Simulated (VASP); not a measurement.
# CdSe (F-43m) in VASP: notebook, part 2 of 2

VASP 6.6.1. The steps go on from the part before.

## Step 3: Single point, PBE

This run uses another cell than the first one, of 29.52 Å³/atom, 1.041 times its volume.

Input file INCAR:

```
SYSTEM = CdSe
ALGO = Normal
EDIFF = 1E-6
ENCUT = 520
GGA = PE
ISIF = 2
ISMEAR = 0
LASPH = .True.
LCHARG = .False.
LREAL = .False.
LWAVE = .False.
NBANDS = 16
NELM = 80
PREC = Accurate
SIGMA = 0.01
```

Input file KPOINTS:

```
k-points
0
Gamma
  7 7 7
  0 0 0
```

Input file POSCAR:

```
CdSe
1.0
    0.0000000000      3.0906047130      3.0906047130
    3.0906047130      0.0000000000      3.0906047130
    3.0906047130      3.0906047130      0.0000000000
Cd Se
1 1
Direct
    0.0000000000      0.0000000000      0.0000000000
    0.2500000000      0.2500000000      0.2500000000
```

Potentials or basis: VASP PAW PBE potentials, release 64 (Cd, Se).

Command:

```
$ cat potpaw_PBE.64/Cd/POTCAR potpaw_PBE.64/Se/POTCAR > POTCAR
$ mpirun -np 1 vasp_std > vasp.out
```

OUTCAR:

```text
SYSTEM = CdSe
   EDIFF = 1E-6
   ENCUT = 520
   GGA = PE
   ISIF = 2
   ISMEAR = 0
   LASPH = .True.
   LREAL = .False.
   NELM = 80
   PREC = Accurate

 ion  position               nearest neighbor table
   1  0.000  0.000  0.000-   2 2.68   2 2.68   2 2.68   2 2.68
   2  0.250  0.250  0.250-   1 2.68   1 2.68   1 2.68   1 2.68

  LATTYP: Found a face centered cubic cell.
 ALAT       =     6.1812094260

  Lattice vectors:

 A1 = (   0.0000000000,   3.0906047130,   3.0906047130)
 A2 = (   3.0906047130,   0.0000000000,   3.0906047130)
 A3 = (   3.0906047130,   3.0906047130,   0.0000000000)

Analysis of symmetry for initial positions (statically):
=====================================================================
 Subroutine PRICEL returns:
 Original cell was already a primitive cell.

 Routine SETGRP: Setting up the symmetry group for a
 face centered cubic supercell.

 Subroutine GETGRP returns: Found 24 space group operations
 (whereof 24 operations were pure point group operations)
 out of a pool of 48 trial point group operations.

The static configuration has the point symmetry T_d .

Analysis of symmetry for dynamics (positions and initial velocities):
[... 157 lines left out ...]

 val. band max:        0.5702507009   @ k =   0.0000   0.0000   0.0000
 cond. band min:       1.0778561006   @ k =   0.0000   0.0000   0.0000
 fundamental gap:      0.5076053996
 Fermi energy:         0.6118396775

 k-point     1 :       0.0000    0.0000    0.0000
  band No.  band energies     occupation
      1     -11.7634      2.00000
      2      -7.2142      2.00000
      3      -7.2142      2.00000
      4      -7.2142      2.00000
      5      -6.8896      2.00000
      6      -6.8896      2.00000
[... 357 lines left out ...]
      3      -7.0410      2.00000
      4      -6.9238      2.00000
      5      -6.8789      2.00000
      6      -6.4823      2.00000
[... 8 lines left out ...]
     15      12.2134      0.00000
     16      13.9879      0.00000

------------------------ aborting loop because EDIFF is reached ----------------------------------------

  FORCE on cell =-STRESS in cart. coord.  units (eV):
  Direction    XX          YY          ZZ          XY          YZ          ZX
  --------------------------------------------------------------------------------------
  -------------------------------------------------------------------------------------
  Total        0.2157502      0.2157502      0.2157502      0.0000000      0.0000000     -0.0000000
  in kB        5.8546571      5.8546571      5.8546571      0.0000000      0.0000000     -0.0000000
  external PRESSURE =       5.8546571 kB  Pullay stress =       0.0000000 kB

 VOLUME and BASIS-vectors are now :
 -----------------------------------------------------------------------------
  energy-cutoff  :      520.00
  volume of cell :       59.04
      direct lattice vectors                 reciprocal lattice vectors
     0.000000000  3.090604713  3.090604713    -0.161780637  0.161780637  0.161780637
     3.090604713  0.000000000  3.090604713     0.161780637 -0.161780637  0.161780637
     3.090604713  3.090604713  0.000000000     0.161780637  0.161780637 -0.161780637

 POSITION                                       TOTAL-FORCE (eV/Angst)
 -----------------------------------------------------------------------------------
      0.00000      0.00000      0.00000         0.000000      0.000000      0.000000
      1.54530      1.54530      1.54530        -0.000000     -0.000000      0.000000
 -----------------------------------------------------------------------------------
    total drift:                               -0.000000     -0.000000     -0.000000

  FREE ENERGIE OF THE ION-ELECTRON SYSTEM (eV)
  ---------------------------------------------------
  free  energy   TOTEN  =        -5.4971390277 eV

  energy  without entropy=       -5.4971390277  energy(sigma->0) =       -5.49713903
```

OSZICAR:

```text
N       E                     dE             d eps       ncg     rms          rms(c)
DAV:   1     0.107701507275E+03    0.10770E+03   -0.88204E+03   664   0.101E+03
DAV:   2    -0.167344113965E+01   -0.10937E+03   -0.10374E+03   800   0.248E+02
DAV:   3    -0.586113041752E+01   -0.41877E+01   -0.41820E+01   720   0.498E+01
DAV:   4    -0.588060572613E+01   -0.19475E-01   -0.19475E-01   864   0.338E+00
DAV:   5    -0.588073108663E+01   -0.12536E-03   -0.12536E-03   720   0.233E-01    0.562E+00
DAV:   6    -0.551677536794E+01    0.36396E+00   -0.55531E-01   960   0.857E+00    0.453E+00
DAV:   7    -0.549588264671E+01    0.20893E-01   -0.13887E-01   760   0.246E+00    0.199E+00
DAV:   8    -0.549680288543E+01   -0.92024E-03   -0.12539E-02   768   0.134E+00    0.241E-01
DAV:   9    -0.549701979525E+01   -0.21691E-03   -0.13840E-03   768   0.462E-01    0.482E-02
DAV:  10    -0.549708765646E+01   -0.67861E-04   -0.15566E-04   840   0.153E-01    0.443E-02
DAV:  11    -0.549713935336E+01   -0.51697E-04   -0.85309E-05   784   0.580E-02    0.170E-02
DAV:  12    -0.549713902768E+01    0.32568E-06   -0.17679E-06   680   0.149E-02
   1 F= -.54971390E+01 E0= -.54971390E+01  d E =-.151875E-11
```

stdout:

```text
POSCAR found type information on POSCAR CdSe
 POSCAR found :  2 types and       2 ions
 scaLAPACK will be used
 LDA part: xc-table for (Slater+PW92), standard interpolation
 POSCAR, INCAR and KPOINTS ok, starting setup
 FFT: planning ... GRIDC
 FFT: planning ... GRID_SOFT
 FFT: planning ... GRID
 WAVECAR not read
 entering main loop
```

Run time: 30 s. Hardware: 1 thread of Intel Xeon Platinum 8259CL at 2.50GHz (Skylake/Cascade Lake), shared host; peak memory 0.2 GiB.

Results:

- Free energy: -5.4971 eV
- Pressure: 0.6 GPa
- Band gap on the k mesh: 0.51 eV, direct

## Step 4: Single point, PBE (uniaxial strain)

Input file INCAR:

```
SYSTEM = CdSe
PREC = Accurate ; ENCUT = 520
EDIFF = 1E-6 ; ISMEAR = 0
SIGMA = 0.01 ; LREAL = .False.
LASPH = .True. ; NELM = 80
ALGO = Normal ; ISIF = 2
LWAVE = .False. ; LCHARG = .True.
GGA = PE ; LELF = .True.
LVHAR = .True. ; NBANDS = 16
```

Input file KPOINTS:

```
Automatic mesh
0
Gamma
  7 7 7
  0 0 0
```

Input file POSCAR:

```
CdSe
1.0
    0.0000000000      3.0702711986      3.1316766226
    3.0702711986      0.0000000000      3.1316766226
    3.0702711986      3.0702711986      0.0000000000
Cd Se
1 1
Direct
    0.0000000000      0.0000000000      0.0000000000
    0.2500000000      0.2500000000      0.2500000000
```

Potentials or basis: VASP PAW PBE potentials, release 64 (Cd, Se).

Command:

```
$ cat potpaw_PBE.64/Cd/POTCAR potpaw_PBE.64/Se/POTCAR > POTCAR
$ mpirun -np 1 vasp_std > vasp.out
```

OUTCAR:

```text
SYSTEM = CdSe
   PREC = Accurate
   ENCUT = 520
   EDIFF = 1E-6
   ISMEAR = 0
   LREAL = .False.
   LASPH = .True.
   NELM = 80
   ISIF = 2
   GGA = PE

 ion  position               nearest neighbor table
   1  0.000  0.000  0.000-   2 2.68   2 2.68   2 2.68   2 2.68
   2  0.250  0.250  0.250-   1 2.68   1 2.68   1 2.68   1 2.68

  LATTYP: Found a body centered tetragonal cell.
 ALAT       =     4.3420191692
 C/A-ratio  =     1.4424978336

  Lattice vectors:

 A1 = (  -3.0702711986,   0.0000000000,   3.1316766226)
 A2 = (   3.0702711986,   0.0000000000,   3.1316766226)
 A3 = (   0.0000000000,   3.0702711986,  -3.1316766226)

Analysis of symmetry for initial positions (statically):
=====================================================================
 Subroutine PRICEL returns:
 Original cell was already a primitive cell.

 Routine SETGRP: Setting up the symmetry group for a
 body centered tetragonal supercell.

 Subroutine GETGRP returns: Found  8 space group operations
 (whereof  8 operations were pure point group operations)
[... 159 lines left out ...]
  ext. energy  EPLUGINS =         0.00000000
  ---------------------------------------------------
  free energy    TOTEN  =        -5.49629861 eV

  energy without entropy =       -5.49629861  energy(sigma->0) =       -5.49629861

 E-fermi :   0.6399     XC(G=0):  -8.6675

 val. band max:        0.5902495801   @ k =   0.0000   0.0000   0.0000
 cond. band min:       1.0763612280   @ k =   0.0000   0.0000   0.0000
 fundamental gap:      0.4861116479
 Fermi energy:         0.6398951614

 k-point     1 :       0.0000    0.0000    0.0000
  band No.  band energies     occupation
      1     -11.7628      2.00000
      2      -7.2197      2.00000
      3      -7.2111      2.00000
      4      -7.2111      2.00000
      5      -6.8916      2.00000
      6      -6.8880      2.00000
[... 433 lines left out ...]
      3      -7.0720      2.00000
      4      -6.9156      2.00000
      5      -6.8754      2.00000
      6      -6.5826      2.00000
[... 8 lines left out ...]
     15      11.9639      0.00000
     16      13.2985      0.00000

 [... further k-points ...]
[... 5 lines left out ...]
  --------------------------------------------------------------------------------------
  -------------------------------------------------------------------------------------
  Total        0.2556742      0.2556742      0.1262356      0.0000000      0.0000000     -0.0000000
  in kB        6.9380443      6.9380443      3.4255636      0.0000000      0.0000000     -0.0000000
  external PRESSURE =       5.7672174 kB  Pullay stress =       0.0000000 kB

 VOLUME and BASIS-vectors are now :
 -----------------------------------------------------------------------------
  energy-cutoff  :      520.00
  volume of cell :       59.04
      direct lattice vectors                 reciprocal lattice vectors
     0.000000000  3.070271199  3.131676623    -0.162852063  0.162852063  0.159658886
     3.070271199  0.000000000  3.131676623     0.162852063 -0.162852063  0.159658886
     3.070271199  3.070271199  0.000000000     0.162852063  0.162852063 -0.159658886

 POSITION                                       TOTAL-FORCE (eV/Angst)
 -----------------------------------------------------------------------------------
      0.00000      0.00000      0.00000         0.000000      0.000000     -0.000000
      1.53514      1.53514      1.56584        -0.000000     -0.000000      0.000000
 -----------------------------------------------------------------------------------
    total drift:                                0.000001      0.000001     -0.000002

  FREE ENERGIE OF THE ION-ELECTRON SYSTEM (eV)
  ---------------------------------------------------
  free  energy   TOTEN  =        -5.4962986139 eV

  energy  without entropy=       -5.4962986139  energy(sigma->0) =       -5.49629861
```

It took 51 s on 1 thread of Intel Xeon Platinum 8259CL at 2.50GHz (Skylake/Cascade Lake), shared host; peak memory 0.21 GiB.

Results:

```
Free energy            : -5.4963 eV
Pressure               : 0.6 GPa
Band gap on the k mesh : 0.49 eV, direct
```

Levels at points of the mesh, in eV from the valence-band top:
| k point | band 5 | band 6 | band 7 | band 8 | band 9 | band 10 | band 11 | band 12 | band 13 | band 14 |
| --- | --- | --- | --- | --- | --- | --- | --- | --- | --- | --- |
| (0.00, 0.00, 0.00) | -7.48 | -7.48 | -0.06 | 0.00 | 0.00 | 0.49 | 5.91 | 5.91 | 5.92 | 9.57 |

## Step 5: Overview

| cell | gap on the mesh (eV) | pressure (GPa) |
| --- | --- | --- |
| F-43m, 28.36 Å³/atom | 0.59 | 2.7 |
| F-43m, 29.52 Å³/atom | 0.51 | 0.6 |
| uniaxial strain | 0.49 | 0.6 |

Alike in all rows: task single point; level PBE; potentials or basis VASP PAW PBE potentials, release 64 (Cd, Se); no spin polarisation; k mesh 7 × 7 × 7; cutoff (eV) 520; smearing gaussian 0.01 eV.

Total energies depend on the potentials used, so only differences within one code and one set of settings carry meaning.
